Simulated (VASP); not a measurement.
# YSc (P-6m2) in VASP: a series of runs, part 2 of 2

VASP 6.6.1. Earlier steps stand in the parts before.

## Step 3: Single point, PBEsol

This run uses another cell than the first one, of 29.72 Å³/atom.

INCAR reads:

```
ALGO = Normal
EDIFF = 1E-6
ENCUT = 520
GGA = PS
ISIF = 2
ISMEAR = -1
LASPH = True
LCHARG = False
LREAL = False
LWAVE = False
NBANDS = 18
NELM = 100
PREC = Accurate
SIGMA = 0.1
```

KPOINTS reads:

```
k-points
0
Gamma
  9 9 6
```

POSCAR reads:

```
YSc
1.0
    3.5492596003      0.0000000000      0.0000000000
   -1.7746298002      3.0737487955      0.0000000000
    0.0000000000      0.0000000000      5.4487801412
Y Sc
1 1
Direct
    0.0000000000      0.0000000000      0.0000000000
    0.3333333333      0.6666666667      0.5000000000
```

Potentials or basis: VASP PAW PBE potentials, release 64 (Y_sv, Sc_sv).

Launch:

```
cat potpaw_PBE.64/Y_sv/POTCAR potpaw_PBE.64/Sc_sv/POTCAR > POTCAR
mpirun -np 1 vasp_std > vasp.out
```

OUTCAR:

```text
EDIFF = 1E-6
   ENCUT = 520
   GGA = PS
   ISIF = 2
   ISMEAR = -1
   LASPH = True
   LREAL = False
   NELM = 100
   PREC = Accurate

 ion  position               nearest neighbor table
   1  0.000  0.000  0.000-   2 3.41   2 3.41   2 3.41   2 3.41   2 3.41   2 3.41
   2  0.333  0.667  0.500-   1 3.41   1 3.41   1 3.41   1 3.41   1 3.41   1 3.41

  LATTYP: Found a hexagonal cell.
 ALAT       =     3.5492596003
 C/A-ratio  =     1.5351878292

  Lattice vectors:

 A1 = (   3.5492596003,   0.0000000000,   0.0000000000)
 A2 = (  -1.7746298002,   3.0737487955,   0.0000000000)
 A3 = (   0.0000000000,   0.0000000000,   5.4487801412)

Analysis of symmetry for initial positions (statically):
=====================================================================
 Subroutine PRICEL returns:
 Original cell was already a primitive cell.

 Routine SETGRP: Setting up the symmetry group for a
 hexagonal supercell.

 Subroutine GETGRP returns: Found 12 space group operations
 (whereof 12 operations were pure point group operations)
 out of a pool of 24 trial point group operations.

The static configuration has the point symmetry D_3h.
[... 158 lines left out ...]

  energy without entropy =      -13.22098415  energy(sigma->0) =      -13.28367016

 E-fermi :   2.9986     XC(G=0):  -9.5959

 val. band max:        2.9516961816   @ k =   0.3333   0.1111   0.1667
 cond. band min:       3.0158091471   @ k =   0.2222   0.2222   0.3333
 fundamental gap:      0.0641129655
 Fermi energy:         2.9985626803

 k-point     1 :       0.0000    0.0000    0.0000
  band No.  band energies     occupation
      1     -46.5609      2.00000
      2     -39.3936      2.00000
      3     -25.2885      2.00000
      4     -25.1871      2.00000
      5     -25.1871      2.00000
      6     -19.4304      2.00000
[... 481 lines left out ...]
      5     -25.2631      2.00000
      6     -19.5038      2.00000
[... 10 lines left out ...]
     17       6.5855      0.00000
     18       6.8458      0.00000

 [... further k-points ...]

------------------------ aborting loop because EDIFF is reached ----------------------------------------

  FORCE on cell =-STRESS in cart. coord.  units (eV):
  Direction    XX          YY          ZZ          XY          YZ          ZX
  --------------------------------------------------------------------------------------
  -------------------------------------------------------------------------------------
  Total       -1.3128530     -1.3128529     -1.0769509      0.0000000      0.0000000      0.0000000
  in kB      -35.3851688    -35.3851646    -29.0269260      0.0000000      0.0000000      0.0000000
  external PRESSURE =     -33.2657531 kB  Pullay stress =       0.0000000 kB

 VOLUME and BASIS-vectors are now :
 -----------------------------------------------------------------------------
  energy-cutoff  :      520.00
  volume of cell :       59.44
      direct lattice vectors                 reciprocal lattice vectors
     3.549259600  0.000000000  0.000000000     0.281748903  0.162667815  0.000000000
    -1.774629800  3.073748795  0.000000000     0.000000000  0.325335630  0.000000000
     0.000000000  0.000000000  5.448780141     0.000000000  0.000000000  0.183527317

 POSITION                                       TOTAL-FORCE (eV/Angst)
 -----------------------------------------------------------------------------------
      0.00000      0.00000      0.00000         0.000000      0.000000      0.000000
     -0.00000      2.04917      2.72439        -0.000000     -0.000000      0.000000
 -----------------------------------------------------------------------------------
    total drift:                                0.000000      0.000000     -0.000000

  FREE ENERGIE OF THE ION-ELECTRON SYSTEM (eV)
  ---------------------------------------------------
  free  energy   TOTEN  =       -13.3463561613 eV

  energy  without entropy=      -13.2209841519  energy(sigma->0) =      -13.28367016
```

OSZICAR:

```text
N       E                     dE             d eps       ncg     rms          rms(c)
DAV:   1     0.215902444745E+03    0.21590E+03   -0.11132E+04  1728   0.123E+03
DAV:   2    -0.326768599727E+01   -0.21917E+03   -0.21611E+03  1744   0.383E+02
DAV:   3    -0.140661969212E+02   -0.10799E+02   -0.10573E+02  2622   0.859E+01
DAV:   4    -0.146133869646E+02   -0.54719E+00   -0.54571E+00  2794   0.168E+01
DAV:   5    -0.146270086523E+02   -0.13622E-01   -0.13611E-01  2656   0.207E+00    0.292E+01
DAV:   6    -0.136619444001E+02    0.96506E+00   -0.75210E+00  2592   0.171E+01    0.101E+01
DAV:   7    -0.135904192608E+02    0.71525E-01   -0.60333E+00  2622   0.823E+00    0.127E+01
DAV:   8    -0.133530361526E+02    0.23738E+00   -0.17168E+00  2644   0.749E+00    0.186E+00
DAV:   9    -0.133589582337E+02   -0.59221E-02   -0.19254E-01  2500   0.387E+00    0.730E-01
DAV:  10    -0.133464568110E+02    0.12501E-01   -0.93717E-02  2530   0.179E+00    0.172E-01
DAV:  11    -0.133463652246E+02    0.91586E-04   -0.25739E-03  2814   0.274E-01    0.428E-02
DAV:  12    -0.133463564265E+02    0.87981E-05   -0.16806E-04  2672   0.625E-02    0.219E-02
DAV:  13    -0.133463566288E+02   -0.20232E-06   -0.41718E-05  2724   0.401E-02    0.586E-03
DAV:  14    -0.133463561613E+02    0.46746E-06   -0.53220E-06  2140   0.143E-02
   1 F= -.13346356E+02 E0= -.13283670E+02  d E =-.125372E+00
```

stdout:

```text
POSCAR found type information on POSCAR Y Sc
 POSCAR found :  2 types and       2 ions
 scaLAPACK will be used
 -----------------------------------------------------------------------------
|                                                                             |
|                                                                             |
|     You enforced a specific xc type in the INCAR file but a different       |
|     I HOPE YOU KNOW WHAT YOU ARE DOING!                                     |
|                                                                             |
 -----------------------------------------------------------------------------

 LDA part: xc-table for (Slater+PW92), standard interpolation
 POSCAR, INCAR and KPOINTS ok, starting setup
 FFT: planning ... GRIDC
 FFT: planning ... GRID_SOFT
 FFT: planning ... GRID
 WAVECAR not read
 entering main loop
```

It took 68 s on 1 thread of Intel Xeon 8259CL, shared host; peak memory 0.22 GiB.

What came out:

* Free energy: -13.3464 eV
* Pressure: -3.3 GPa
* Band gap on the k mesh: zero (bands 11 and 12 overlap by 1.41 eV)

Levels at points of the mesh, in eV from the Fermi level:
| k point | band 7 | band 8 | band 9 | band 10 | band 11 | band 12 | band 13 | band 14 | band 15 | band 16 |
| --- | --- | --- | --- | --- | --- | --- | --- | --- | --- | --- |
| (0.00, 0.00, 0.00) | -22.16 | -22.16 | -4.83 | -1.70 | 0.83 | 1.45 | 1.45 | 1.87 | 2.08 | 2.08 |
| (0.00, 0.00, 0.50) | -22.16 | -22.16 | -3.42 | -3.25 | 0.89 | 1.06 | 1.32 | 1.32 | 1.49 | 1.49 |

Caveat: the cell stands under tension; the PAW data sets were made with another functional, which shifts forces and pressure a little.

## Step 4: Single point, PBEsol

This run uses another cell than the first one, of 30.45 Å³/atom.

INCAR reads:

```
SYSTEM = YSc
ALGO = Normal ; EDIFF = 1E-6
ENCUT = 520 ; GGA = PS
ISIF = 2 ; ISMEAR = -1
LASPH = .True. ; LCHARG = .True.
LELF = .True. ; LREAL = .False.
LVHAR = .True. ; LWAVE = .False.
NBANDS = 18 ; NELM = 100
PREC = Accurate ; SIGMA = 0.1
```

KPOINTS reads:

```
k-points
0
Gamma
  9 9 6
  0 0 0
```

POSCAR reads:

```
YSc
1.0
    3.5778838978      0.0000000000      0.0000000000
   -1.7889419489      3.0985381628      0.0000000000
    0.0000000000      0.0000000000      5.4927238142
Y Sc
1 1
Direct
    0.0000000000      0.0000000000      0.0000000000
    0.3333333333      0.6666666667      0.5000000000
```

Launch:

```
cat potpaw_PBE.64/Y_sv/POTCAR potpaw_PBE.64/Sc_sv/POTCAR > POTCAR
mpirun -np 1 vasp_std > vasp.out
```

It took 73 s on 1 thread of Intel Xeon 8259CL, shared host; peak memory 0.23 GiB.

The run converged. Its results:

```
Free energy            : -13.3127 eV
Pressure               : -4.2 GPa
Band gap on the k mesh : zero (bands 11 and 12 overlap by 1.39 eV)
```

Stress tensor (GPa, compression positive):
```
-4.37  0.00  0.00
 0.00 -4.37  0.00
 0.00  0.00 -3.75
```

Levels at points of the mesh, in eV from the Fermi level:
```tsv
k point	band 7	band 8	band 9	band 10	band 11	band 12	band 13	band 14	band 15	band 16
(0.00, 0.00, 0.00)	-22.24	-22.24	-4.78	-1.66	0.77	1.42	1.42	1.83	2.03	2.03
(0.00, 0.00, 0.50)	-22.24	-22.24	-3.40	-3.24	0.87	1.05	1.30	1.30	1.47	1.47
```

Caveat: the cell stands under tension; the PAW data sets were made with another functional, which shifts forces and pressure a little.

## Step 5: Overview

| cell | gap on the mesh (eV) | pressure (GPa) |
| --- | --- | --- |
| a = 3.520, b = 3.520, c = 5.404 Å, angles 90.0, 90.0, 120.0°, 2 atoms | none | -2.4 |
| a = 3.549, b = 3.549, c = 5.449 Å, angles 90.0, 90.0, 120.0°, 2 atoms | none | -3.3 |
| a = 3.578, b = 3.578, c = 5.493 Å, angles 90.0, 90.0, 120.0°, 2 atoms | none | -4.2 |

Alike in all rows: task single point; level PBEsol; potentials or basis VASP PAW PBE potentials, release 64 (Y_sv, Sc_sv); no spin polarisation; k mesh 9 × 9 × 6; cutoff (eV) 520; smearing fermi-dirac 0.1 eV.

Caveats: the PAW data sets were made with another functional, which shifts forces and pressure a little; the cell stands under tension (at least some runs).

Absolute energies hang on the potentials; compare differences alone.
